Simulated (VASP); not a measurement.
**Relaxed cell of EuO: a test of cutoff and mesh**

How far does the relaxed cell of EuO depend on cutoff and k mesh? The starting structure is a measured crystal structure from the Crystallography Open Database. The first relaxation on each setting starts from this cell expanded by 3 % in volume.

Method: Kohn-Sham DFT with plane waves and PAW; PBEsol, in VASP 6.6.1.

### Step 1. The starting structure

It takes space group Fm-3m (No. 225, cubic). Conventional cell: a = 5.144 Å, b = 5.144 Å, c = 5.144 Å, α = 90.00°, β = 90.00°, γ = 90.00°. Nearest to Eu lie 6 O at 2.57 Å. O has 6 Eu at 2.57 Å nearest. Farther neighbours and most contacts between anions are not listed.

Structure file:

```
Eu O
1.0
     0.00000    2.57195    2.57195
     2.57195    0.00000    2.57195
     2.57195    2.57195    0.00000
Eu O
1 1
Direct
  0.00000 0.00000 0.00000
  0.50000 0.50000 0.50000
```

### Step 2. Reference relaxation

This run starts from the cell of an earlier relaxation, which isn't shown; the restart sets up the plane waves anew.

INCAR

```
SYSTEM = EuO
PREC = Accurate
ENCUT = 520
EDIFF = 1E-06
NELM = 150
ISMEAR = 1
SIGMA = 0.15
LREAL = .FALSE.
ALGO = Normal
GGA = PS
NBANDS = 23
ISPIN = 2
MAGMOM = 7 0
LMAXMIX = 6
AMIX = 0.2
BMIX = 1E-04
AMIX_MAG = 0.8
BMIX_MAG = 1E-04
LORBIT = 11
LWAVE = .FALSE.
LCHARG = .FALSE.
KPAR = 4
IBRION = 2
NSW = 50
ISIF = 3
EDIFFG = -0.006
```

POSCAR

```
EuO
1.0
    0.0000000000      2.4805828810      2.4805828810
    2.4805828810      0.0000000000      2.4805828810
    2.4805828810      2.4805828810      0.0000000000
Eu O
1 1
Direct
    0.0000000000      0.0000000000      0.0000000000
    0.5000000000      0.5000000000      0.5000000000
```

KPOINTS

```
Automatic mesh
0
Gamma
16 16 16
0 0 0
```

The projector-augmented-wave data sets are Eu and O (PBE family, release 64).

Run with:

```sh
$ mpirun -np 4 vasp_std
```

Output:

```text
[banner, memory and clock lines left out]
running    4 mpi-ranks, on    1 nodes
 distrk:  each k-point on    1 cores,    4 groups
 distr:  one band on    1 cores,    1 groups

 POSCAR found type information on POSCAR EuO
 POSCAR found :  2 types and       2 ions
|                                                                             |
|               ----> ADVICE to this user running VASP <----                  |
|                                                                             |
|     You enforced a specific xc type in the INCAR file but a different       |
|     [... a line on the potential file left out ...]
|     I HOPE YOU KNOW WHAT YOU ARE DOING!                                     |
|                                                                             |

 LDA part: xc-table for (Slater+PW92), standard interpolation
 POSCAR, INCAR and KPOINTS ok, starting setup
 FFT: planning ... GRIDC
 FFT: planning ... GRID_SOFT
 FFT: planning ... GRID
 WAVECAR not read
 entering main loop
       N       E                     dE             d eps       ncg     rms          rms(c)
DAV:   1     0.136788706573E+03    0.13679E+03   -0.87127E+03 18817   0.476E+03
DAV:   2    -0.511677180158E+01   -0.14191E+03   -0.12370E+03 18497   0.410E+02
DAV:   3    -0.194554821855E+02   -0.14339E+02   -0.13951E+02 18086   0.103E+02
DAV:   4    -0.216455145744E+02   -0.21900E+01   -0.21531E+01 25317   0.228E+01
DAV:   5    -0.216980412382E+02   -0.52527E-01   -0.52088E-01 19402   0.539E+00    0.332E+01
DAV:   6    -0.229380312241E+02   -0.12400E+01   -0.54331E+00 21739   0.404E+01    0.263E+01
DAV:   7    -0.228465217187E+02    0.91510E-01   -0.99566E-01 20044   0.141E+01    0.200E+01
DAV:   8    -0.228088858045E+02    0.37636E-01   -0.23136E-01 22260   0.675E+00    0.146E+01
DAV:   9    -0.228007374278E+02    0.81484E-02   -0.17295E-01 20582   0.861E+00    0.562E+00
DAV:  10    -0.227840658810E+02    0.16672E-01   -0.13203E-01 19598   0.737E+00    0.732E-01
DAV:  11    -0.227840779871E+02   -0.12106E-04   -0.95618E-03 21222   0.112E+00    0.520E-01
DAV:  12    -0.227840109817E+02    0.67005E-04   -0.42941E-04 23935   0.175E-01    0.494E-01
DAV:  13    -0.227839987891E+02    0.12193E-04   -0.20707E-05 18694   0.219E-02    0.443E-01
DAV:  14    -0.227838582433E+02    0.14055E-03   -0.20908E-04 19968   0.264E-01    0.391E-01
DAV:  15    -0.227837201673E+02    0.13808E-03   -0.34686E-04 18459   0.246E-01    0.350E-01
DAV:  16    -0.227837190497E+02    0.11176E-05   -0.36471E-05 23003   0.106E-01    0.147E-01
DAV:  17    -0.227837190016E+02    0.48109E-07   -0.61334E-06 20867   0.380E-02
   1 F= -.22783719E+02 E0= -.22787593E+02  d E =-.227837E+02  mag=     6.8890
[... from here on, the cycles between the ionic steps are left out ...]
   2 F= -.22783661E+02 E0= -.22787561E+02  d E =0.580430E-04  mag=     6.8905
   3 F= -.22783707E+02 E0= -.22787592E+02  d E =0.123981E-04  mag=     6.8894
   4 F= -.22783715E+02 E0= -.22787597E+02  d E =0.397384E-05  mag=     6.8890
   5 F= -.22783717E+02 E0= -.22787595E+02  d E =0.150183E-05  mag=     6.8890
   6 F= -.22783718E+02 E0= -.22787592E+02  d E =0.958898E-06  mag=     6.8889
   7 F= -.22783718E+02 E0= -.22787590E+02  d E =0.755898E-06  mag=     6.8888
   8 F= -.22783718E+02 E0= -.22787591E+02  d E =0.589171E-06  mag=     6.8888
   9 F= -.22783718E+02 E0= -.22787592E+02  d E =0.506661E-06  mag=     6.8888
 curvature:  -0.00 expect dE=-0.540E-07 dE for cont linesearch -0.540E-07
 ZBRENT: bisectioning
 opt :   0.0015  next Energy=   -22.783719 (dE= 0.473E-06)
 bond charge predicted
       N       E                     dE             d eps       ncg     rms          rms(c)
DAV:   1    -0.227837185482E+02   -0.18161E-07   -0.15165E-07  7503   0.712E-03    0.397E-03
DAV:   2    -0.227837185502E+02   -0.20182E-08   -0.13514E-07  7125   0.796E-03
  10 F= -.22783719E+02 E0= -.22787592E+02  d E =0.451359E-06  mag=     6.8888
 curvature:  -0.00 expect dE=-0.205E-07 dE for cont linesearch -0.205E-07
 trial: gam= 0.00000 g(F)=  0.105E-59 g(S)=  0.702E-05 ort =-0.192E-04 (trialstep = 0.800E+00)
 search vector abs. value=  0.702E-05
 reached required accuracy - stopping structural energy minimisation
```

It took 1.9 min on 4 MPI ranks of Intel Xeon 6975P-C (Granite Rapids), shared host; peak memory 1.2 GiB; 7.5 min of CPU time.

The logs omit lines about the potential files and the build; timing stands in the text.

From OUTCAR (step 2):

```text
ion  position               nearest neighbor table
   1  0.000  0.000  0.000-   2 2.48   2 2.48   2 2.48   2 2.48   2 2.48   2 2.48
   2  0.500  0.500  0.500-   1 2.48   1 2.48   1 2.48   1 2.48   1 2.48   1 2.48

  LATTYP: Found a face centered cubic cell.
 ALAT       =     4.9611657620

 Subroutine GETGRP returns: Found 48 space group operations
 (whereof 48 operations were pure point group operations)

The static configuration has the point symmetry O_h .

 Found    145 irreducible k-points:

   k-points           NKPTS =    145   k-points in BZ     NKDIM =    145   number of bands    NBANDS=     23

   dimension x,y,z NGX =    28 NGY =   28 NGZ =   28
   dimension x,y,z NGXF=    56 NGYF=   56 NGZF=   56

   ENCUT  =  520.0 eV  38.22 Ry    6.18 a.u.   6.52  6.52  6.52*2*pi/ulx,y,z

   NELECT =      23.0000    total number of electrons

 k-points in reciprocal lattice and weights: Automatic mesh
   0.00000000  0.00000000  0.00000000       0.000
   0.06250000  0.00000000  0.00000000       0.002
   0.12500000  0.00000000  0.00000000       0.002
   0.18750000  0.00000000  0.00000000       0.002
   0.25000000  0.00000000  0.00000000       0.002
   0.31250000  0.00000000  0.00000000       0.002
   0.37500000  0.00000000  0.00000000       0.002
   0.43750000  0.00000000  0.00000000       0.002
   0.50000000  0.00000000  0.00000000       0.001
[...]
-0.31250000  0.50000000  0.18750000       0.003
  -0.25000000  0.50000000  0.25000000       0.001

 average (electrostatic) potential at core
       1 -37.5376       2 -71.0292

 E-fermi :   5.1821

 spin component 1
 k-point     1 :       0.0000    0.0000    0.0000
  band No.  band energies     occupation
    ...
      8       1.0274      1.00000
      9       4.4457      1.00000
     10       4.9623      1.02914
     11       4.9623      1.02914
     12       4.9623      1.02914
     13       5.2853      0.04440
     14       5.3289     -0.02273
     15       5.3289     -0.02273
     16       5.3289     -0.02273
     17       6.7574     -0.00000
    ...

 k-point     2 :       0.0625    0.0000    0.0000
  band No.  band energies     occupation
    ...
      8       0.9723      1.00000
      9       4.4365      1.00000
     10       4.9397      1.02231
     11       4.9397      1.02231
     12       4.9627      1.02925
     13       5.2250      0.26900
     14       5.2901      0.03352
     15       5.2901      0.03352
     16       5.5626     -0.00098
     17       6.7886     -0.00000
    ...

 k-point     3 :       0.1250    0.0000    0.0000
  band No.  band energies     occupation
    ...
      9       4.4158      1.00000
     10       4.8849      1.00847
     11       4.8849      1.00847
     12       4.9638      1.02958
     13       5.1296      0.77710
     14       5.2003      0.39817
     15       5.2003      0.39817
     16       6.1412     -0.00000
     17       6.8700     -0.00000
     18       7.1858     -0.00000
    ...

 k-point     4 :       0.1875    0.0000    0.0000
  band No.  band energies     occupation
    ...
     11       4.8207      1.00172
     12       4.9655      1.03004
     13       5.0390      1.01970
     14       5.1031      0.88470
     15       5.1031      0.88470
     16       6.9493     -0.00000
     17       6.9863     -0.00000
     18       7.6517     -0.00000
     19       7.6517     -0.00000
     20      10.4386      0.00000
    ...

 k-point     5 :       0.2500    0.0000    0.0000
  band No.  band energies     occupation
    ...
     11       4.7623      1.00028
     12       4.9675      1.03059
     13       4.9753      1.03252
     14       5.0221      1.03077
     15       5.0221      1.03077
     16       7.1292     -0.00000
     17       7.8831     -0.00000
     18       8.2184      0.00000
     19       8.2184      0.00000
     20      11.1724      0.00000
    ...

 k-point     6 :       0.3125    0.0000    0.0000
  band No.  band energies     occupation
    ...
     11       4.7160      1.00005
     12       4.9383      1.02188
     13       4.9633      1.02943
     14       4.9633      1.02943
     15       4.9695      1.03110
     16       7.2977     -0.00000
     17       8.8247      0.00000
     18       8.8247      0.00000
     19       8.8433      0.00000
     20      11.9581      0.00000
    ...

  Total       -0.0098517     -0.0098517     -0.0098517      0.0000000      0.0000000      0.0000000
  in kB       -0.5170475     -0.5170475     -0.5170475      0.0000000      0.0000000      0.0000000
  external PRESSURE =      -0.5170475 kB  Pullay stress =       0.0000000 kB

  energy-cutoff  :      520.00
  volume of cell :       30.53
      direct lattice vectors                 reciprocal lattice vectors
     0.000000000  2.480585243  2.480585243    -0.201565337  0.201565337  0.201565337
     2.480585243  0.000000000  2.480585243     0.201565337 -0.201565337  0.201565337
     2.480585243  2.480585243  0.000000000     0.201565337  0.201565337 -0.201565337

 POSITION                                       TOTAL-FORCE (eV/Angst)
 -----------------------------------------------------------------------------------
      0.00000      0.00000      0.00000        -0.000000      0.000000      0.000000
      2.48059      2.48059      2.48059         0.000000     -0.000000     -0.000000
 -----------------------------------------------------------------------------------
    total drift:                                0.000000      0.000000      0.000000

  FREE ENERGIE OF THE ION-ELECTRON SYSTEM (eV)
  ---------------------------------------------------
  free  energy   TOTEN  =       -22.7837185502 eV

  energy  without entropy=      -22.7953381183  energy(sigma->0) =      -22.78759174

 reached required accuracy - stopping structural energy minimisation

 total charge
# of ion       s       p       d       f       tot
--------------------------------------------------
    1        2.031   5.743   0.489   6.563  14.826
    2        1.553   3.409   0.000   0.000   4.961
--------------------------------------------------
tot          3.584   9.151   0.489   6.563  19.787

 magnetization (x)
# of ion       s       p       d       f       tot
--------------------------------------------------
    1       -0.009  -0.090   0.154   6.492   6.546
    2       -0.006  -0.096   0.000   0.000  -0.102
--------------------------------------------------
tot         -0.015  -0.186   0.154   6.492   6.445

[... 6 further parts left out ...]
```

CONTCAR:

```
EuO
   1.00000000000000
     0.0000000000000000    2.4805852433099829    2.4805852433099829
     2.4805852433099829    0.0000000000000000    2.4805852433099829
     2.4805852433099829    2.4805852433099829    0.0000000000000000
  Eu              O
     1     1
Direct
     0.0000000000000000    0.0000000000000000    0.0000000000000000
     0.5000000000000000    0.5000000000000000    0.5000000000000000
```

Logs of long relaxations may skip ionic steps without a mark.

The cell holds one magnetic atom, so no antiferromagnetic order fits into it. The PAW data sets were made with PBE, which is usual practice but a small mismatch for other functionals. Oxides and halides of Eu are often magnetic insulators, and a metal at this level, without U or exact exchange, may be an artefact. The run keeps the 48 symmetry operations of its start, so it cannot find a distortion of lower symmetry.

The reference relaxation ends at 15.264 Å³ an atom.

### Step 3. Relaxation with a cutoff of 400 eV

Against step 2 the input has ENCUT = 400. This run starts from the cell of an earlier relaxation, which isn't shown; the restart sets up the plane waves anew.

Edit INCAR of step 2 so:

```diff
@@ -2,3 +2,3 @@
 PREC = Accurate
-ENCUT = 520
+ENCUT = 400
 EDIFF = 1E-06
```

POSCAR

```
EuO
1.0
    0.0000000000      2.4129288065      2.4129288065
    2.4129288065      0.0000000000      2.4129288065
    2.4129288065      2.4129288065      0.0000000000
Eu O
1 1
Direct
    0.0000000000      0.0000000000      0.0000000000
    0.5000000000      0.5000000000      0.5000000000
```

KPOINTS is that of step 2.

Run with:

```sh
$ mpirun -np 4 vasp_std
```

Output:

```text
[banner, memory and clock lines left out]
running    4 mpi-ranks, on    1 nodes
[...]
[... a notice as in an earlier step ...]

 LDA part: xc-table for (Slater+PW92), standard interpolation
 POSCAR, INCAR and KPOINTS ok, starting setup
[...]
entering main loop
       N       E                     dE             d eps       ncg     rms          rms(c)
DAV:   1     0.116534948106E+03    0.11653E+03   -0.75147E+03 18480   0.353E+03
DAV:   2    -0.862587219594E+01   -0.12516E+03   -0.11064E+03 17831   0.353E+02
DAV:   3    -0.194481130325E+02   -0.10822E+02   -0.10557E+02 16779   0.834E+01
DAV:   4    -0.216862295568E+02   -0.22381E+01   -0.22042E+01 25303   0.214E+01
[...]
DAV:  14    -0.227005816992E+02    0.48577E-05   -0.22017E-05 21869   0.452E-02    0.170E-01
DAV:  15    -0.227005811329E+02    0.56628E-06   -0.25762E-05 21390   0.983E-02    0.102E-01
DAV:  16    -0.227005805276E+02    0.60535E-06   -0.29512E-06 17443   0.218E-02
   1 F= -.22700581E+02 E0= -.22703090E+02  d E =-.227006E+02  mag=     6.8355
[... from here on, the cycles between the ionic steps are left out ...]
   2 F= -.22689802E+02 E0= -.22693830E+02  d E =0.107781E-01  mag=     6.9025
   3 F= -.22728934E+02 E0= -.22732185E+02  d E =-.283538E-01  mag=     6.8605
   4 F= -.22728854E+02 E0= -.22732135E+02  d E =-.282731E-01  mag=     6.8618
   5 F= -.22728908E+02 E0= -.22732171E+02  d E =-.283271E-01  mag=     6.8611
   6 F= -.22728930E+02 E0= -.22732153E+02  d E =-.226787E-04  mag=     6.8598
   7 F= -.22728943E+02 E0= -.22732182E+02  d E =-.355665E-04  mag=     6.8604
[...]
reached required accuracy - stopping structural energy minimisation
```

Run time: 84 s. Hardware: 4 MPI ranks; peak memory 0.99 GiB.

Parts of OUTCAR (step 3):

```text
  Total       -0.0048989     -0.0048989     -0.0048989      0.0000000      0.0000000      0.0000000
  in kB       -0.2675540     -0.2675540     -0.2675540      0.0000000      0.0000000      0.0000000
  external PRESSURE =      -0.2675540 kB  Pullay stress =       0.0000000 kB

 POSITION                                       TOTAL-FORCE (eV/Angst)
 -----------------------------------------------------------------------------------
      0.00000      0.00000      0.00000         0.000000      0.000000     -0.000000
      2.44788      2.44788      2.44788         0.000000     -0.000000      0.000000
 -----------------------------------------------------------------------------------
    total drift:                                0.000000     -0.000000     -0.000000

  FREE ENERGIE OF THE ION-ELECTRON SYSTEM (eV)
  ---------------------------------------------------
  free  energy   TOTEN  =       -22.7289432250 eV

  energy  without entropy=      -22.7386600396  energy(sigma->0) =      -22.73218216

 magnetization (x)
# of ion       s       p       d       f       tot
--------------------------------------------------
    1       -0.009  -0.088   0.158   6.473   6.534
    2       -0.006  -0.096   0.000   0.000  -0.101
--------------------------------------------------
tot         -0.015  -0.183   0.158   6.473   6.433

[... 2 parts as in an earlier step ...]

[... 2 further parts left out ...]
[key lines of the parts left out:]
E-fermi :   5.4497
```

This run isn't used: the relaxation behind it ended 2793 meV an atom above another run with the same input, so in a higher state of electrons or structure.

### Step 4. Relaxation with an 8×8×8 mesh

Against step 2 the input has an 8×8×8 mesh. This run starts from the cell of an earlier relaxation, which isn't shown; the restart sets up the plane waves anew.

Edit INCAR of step 3 so:

```diff
@@ -2,3 +2,3 @@
 PREC = Accurate
-ENCUT = 400
+ENCUT = 520
 EDIFF = 1E-06
```

POSCAR

```
EuO
1.0
    0.0000000000      2.4807766147      2.4807766147
    2.4807766147      0.0000000000      2.4807766147
    2.4807766147      2.4807766147      0.0000000000
Eu O
1 1
Direct
    0.0000000000      0.0000000000      0.0000000000
    0.5000000000      0.5000000000      0.5000000000
```

KPOINTS

```
Automatic mesh
0
Gamma
8 8 8
0 0 0
```

Run with:

```sh
$ mpirun -np 4 vasp_std
```

Output:

```text
[... set-up lines as in an earlier step ...]
 entering main loop
       N       E                     dE             d eps       ncg     rms          rms(c)
DAV:   1     0.136182863947E+03    0.13618E+03   -0.88475E+03  3797   0.490E+03
DAV:   2    -0.547955699357E+01   -0.14166E+03   -0.12396E+03  3668   0.408E+02
DAV:   3    -0.195435659458E+02   -0.14064E+02   -0.13728E+02  3706   0.103E+02
DAV:   4    -0.216449932188E+02   -0.21014E+01   -0.20734E+01  5075   0.216E+01
[...]
DAV:  15    -0.227837218924E+02    0.11489E-03   -0.67645E-04  3678   0.367E-01    0.353E-01
DAV:  16    -0.227837171687E+02    0.47237E-05   -0.10694E-04  4435   0.171E-01    0.138E-01
DAV:  17    -0.227837178975E+02   -0.72875E-06   -0.53838E-06  4076   0.298E-02
   1 F= -.22783718E+02 E0= -.22787890E+02  d E =-.227837E+02  mag=     6.8736
[...]
reached required accuracy - stopping structural energy minimisation
```

The job ended after 11 s (4 MPI ranks; peak memory 0.76 GiB; 39 s of CPU time).

Parts of OUTCAR (step 4):

```text
  Total       -0.0067883     -0.0067883     -0.0067883      0.0000000      0.0000000      0.0000000
  in kB       -0.3561895     -0.3561895     -0.3561895      0.0000000      0.0000000      0.0000000
  external PRESSURE =      -0.3561895 kB  Pullay stress =       0.0000000 kB

 POSITION                                       TOTAL-FORCE (eV/Angst)
 -----------------------------------------------------------------------------------
      0.00000      0.00000      0.00000         0.000000      0.000000      0.000000
      2.48078      2.48078      2.48078        -0.000000     -0.000000     -0.000000
 -----------------------------------------------------------------------------------
    total drift:                                0.000000      0.000000      0.000000

  FREE ENERGIE OF THE ION-ELECTRON SYSTEM (eV)
  ---------------------------------------------------
  free  energy   TOTEN  =       -22.7837178975 eV

  energy  without entropy=      -22.7962344469  energy(sigma->0) =      -22.78789008

 magnetization (x)
# of ion       s       p       d       f       tot
--------------------------------------------------
    1       -0.009  -0.090   0.149   6.490   6.539
    2       -0.006  -0.095   0.000   0.000  -0.101
--------------------------------------------------
tot         -0.015  -0.186   0.149   6.490   6.438

[... 1 part as in an earlier step ...]

[... 3 further parts left out ...]
[key lines of the parts left out:]
E-fermi :   5.1667
```

With an 8×8×8 mesh the cell ends at 15.267 Å³ an atom, +0.02 % from the reference.

(Part 1 of 2 ends here.)

[Lines on the potential files, build, host, timing and source positions are cut from VASP's logs without a mark.]

[Logs are printed without paths, hosts, clocks, repeated set-up lines and the standing remarks that a program may print on its own settings, such as how far it seeks lower states.]

[Hosts, paths, dates, database ids (printed as entryN), source tags and the programs' standing remarks are cut or masked in the printed files.]
